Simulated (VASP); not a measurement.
**VASP 6.6.1 run: Cs3Bi**

INCAR

```
IBRION = -1
LCHARG = .FALSE.
PREC = Low
NBANDS = 29
LWAVE = .FALSE.
ISIF = 2
ENCUT = 520
LREAL = .FALSE.
NELM = 120
NSW = 0
EDIFF = 1E-7
LASPH = .TRUE.
ISMEAR = -1
SIGMA = 0.02
GGA = PE
```

KPOINTS

```
KPOINTS created by Atomic Simulation Environment
0
Gamma
2 2 2
0 0 0
```

POSCAR

```
Cs Bi
 1.0000000000000000
    -0.0000000000000000    4.6804876890258980    4.6804876890258980
     4.6804876890258980   -0.0000000000000000    4.6804876890258980
     4.6804876890258980    4.6804876890258980   -0.0000000000000000
 Cs  Bi
   3   1
Cartesian
  2.3402438445129490  2.3402438445129490  2.3402438445129490
  7.0207315335388474  7.0207315335388474  7.0207315335388465
  4.6804876890258980  4.6804876890258980  4.6804876890258980
  0.0000000000000000  0.0000000000000000 -0.0000000000000000
```

The recommended PBE PAW datasets give the neutral cell 42 valence electrons.

Command

```
mpirun -np 1 vasp_std
```

OSZICAR

```
N       E                     dE             d eps       ncg     rms          rms(c)
DAV:   1     0.371835298127E+03    0.37184E+03   -0.18176E+04   174   0.126E+03
DAV:   2     0.295200728954E+02   -0.34232E+03   -0.33378E+03   221   0.297E+02
DAV:   3    -0.767774270276E+01   -0.37198E+02   -0.37077E+02   199   0.107E+02
DAV:   4    -0.877222092963E+01   -0.10945E+01   -0.10928E+01   215   0.235E+01
DAV:   5    -0.880573549369E+01   -0.33515E-01   -0.33508E-01   255   0.361E+00    0.315E+00
DAV:   6    -0.767862752339E+01    0.11271E+01   -0.17522E+00   197   0.452E+00    0.144E+00
DAV:   7    -0.747629200642E+01    0.20234E+00   -0.11440E+00   210   0.367E+00    0.776E-01
DAV:   8    -0.748957443971E+01   -0.13282E-01   -0.15581E-01   202   0.219E+00    0.282E-01
DAV:   9    -0.748999492615E+01   -0.42049E-03   -0.64602E-02   197   0.841E-01    0.170E-01
DAV:  10    -0.748733867301E+01    0.26563E-02   -0.83313E-03   194   0.437E-01    0.550E-02
DAV:  11    -0.748721535120E+01    0.12332E-03   -0.13614E-03   223   0.104E-01    0.261E-02
DAV:  12    -0.748722812561E+01   -0.12774E-04   -0.30206E-04   202   0.607E-02    0.936E-03
DAV:  13    -0.748722650530E+01    0.16203E-05   -0.36871E-05   223   0.306E-02    0.572E-03
DAV:  14    -0.748722408843E+01    0.24169E-05   -0.69009E-06   204   0.120E-02    0.209E-03
DAV:  15    -0.748722376729E+01    0.32114E-06   -0.20839E-06   191   0.529E-03    0.556E-04
DAV:  16    -0.748722373786E+01    0.29424E-07   -0.15197E-07   156   0.190E-03
   1 F= -.74872237E+01 E0= -.74870225E+01  d E =-.402483E-03
```

From OUTCAR

```
k-points           NKPTS =      3   k-points in BZ     NKDIM =      3   number of bands    NBANDS=     29

   NELECT =      42.0000    total number of electrons

   dimension x,y,z NGX =    40 NGY =   40 NGZ =   40
   dimension x,y,z NGXF=    40 NGYF=   40 NGZF=   40

  energy-cutoff  :      520.00
  volume of cell :      205.07
      direct lattice vectors                 reciprocal lattice vectors
     0.000000000  4.680487689  4.680487689    -0.106826475  0.106826475  0.106826475
     4.680487689  0.000000000  4.680487689     0.106826475 -0.106826475  0.106826475
     4.680487689  4.680487689  0.000000000     0.106826475  0.106826475 -0.106826475

 k-points in reciprocal lattice and weights: KPOINTS created by Atomic Simulation Env
   0.00000000  0.00000000  0.00000000       0.125
   0.50000000  0.00000000  0.00000000       0.500
   0.50000000  0.50000000  0.00000000       0.375

 E-fermi :   2.7640

 k-point     1 :       0.0000    0.0000    0.0000
  band No.  band energies     occupation
      1     -21.0683      2.00000
      2     -20.1360      2.00000
      3     -20.1006      2.00000
      4     -18.2266      2.00000
      5     -18.2265      2.00000
      6     -18.2265      2.00000
      7     -18.2203      2.00000
      8     -18.2203      2.00000
      9      -7.9856      2.00000
     10      -7.9855      2.00000
     11      -7.9855      2.00000
     12      -7.1402      2.00000
     13      -7.1402      2.00000
     14      -7.1402      2.00000
     15      -6.7958      2.00000
     16      -6.7957      2.00000
     17      -6.7957      2.00000
     18      -6.2282      2.00000
     19       2.2293      2.00000
     20       2.2293      2.00000
     21       2.2294      2.00000
     22       2.8672      0.01140
     23       3.7037      0.00000
     24       3.7037      0.00000
     25       5.5774      0.00000
     26       5.5774      0.00000
     27       5.5774      0.00000
     28       7.4154      0.00000
     29       7.4154      0.00000

 k-point     2 :       0.5000    0.0000    0.0000
  band No.  band energies     occupation
      1     -21.0587      2.00000
      2     -20.1270      2.00000
      3     -20.1219      2.00000
      4     -18.2265      2.00000
      5     -18.2264      2.00000
      6     -18.2255      2.00000
      7     -18.2202      2.00000
      8     -18.2202      2.00000
      9      -8.0454      2.00000
     10      -8.0408      2.00000
     11      -8.0407      2.00000
     12      -7.0487      2.00000
     13      -7.0356      2.00000
     14      -7.0356      2.00000
     15      -7.0333      2.00000
     16      -6.8423      2.00000
     17      -6.8422      2.00000
     18      -5.9562      2.00000
     19       1.7569      2.00000
     20       2.1585      2.00000
     21       2.1587      2.00000
     22       4.7556      0.00000
     23       5.0377      0.00000
     24       5.0379      0.00000
     25       5.1181      0.00000
     26       5.5541      0.00000
     27       5.5543      0.00000
     28       5.9761      0.00000
     29       6.3157      0.00000

 ...

  Total        0.6487590      0.6487590      0.6487590     -0.0000000     -0.0000000      0.0000000
  in kB        5.0686306      5.0686306      5.0686306     -0.0000000     -0.0000000      0.0000000
  external PRESSURE =       5.0686306 kB  Pullay stress =       0.0000000 kB

 POSITION                                       TOTAL-FORCE (eV/Angst)
 -----------------------------------------------------------------------------------
      2.34024      2.34024      2.34024        -0.000000     -0.000000     -0.000000
      7.02073      7.02073      7.02073         0.000000      0.000000      0.000000
      4.68049      4.68049      4.68049        -0.000000      0.000000      0.000000
      0.00000      0.00000      0.00000        -0.000000      0.000000      0.000000
 -----------------------------------------------------------------------------------
    total drift:                                0.000000     -0.000000      0.000000

  FREE ENERGIE OF THE ION-ELECTRON SYSTEM (eV)
  ---------------------------------------------------
  free  energy   TOTEN  =        -7.4872237379 eV

  energy  without entropy=       -7.4868212547  energy(sigma->0) =       -7.48702250
```

It converged. Results: gap between bands v and c on the k mesh 0.24 eV; least direct gap on the k mesh 0.64 eV; pressure 0.5 GPa. Band v is the last that the valence electrons fill when counted band by band, and c is the next.

These settings aren't sound, so the numbers aren't properties of the crystal.

On sound settings PBE gives a gap of 0.32 eV on its mesh and a pressure of 0.5 GPa for the intended cell.

The run took about 16 s on one core of a shared host (Intel Xeon Platinum 8488C) and held 0.15 GiB at most.
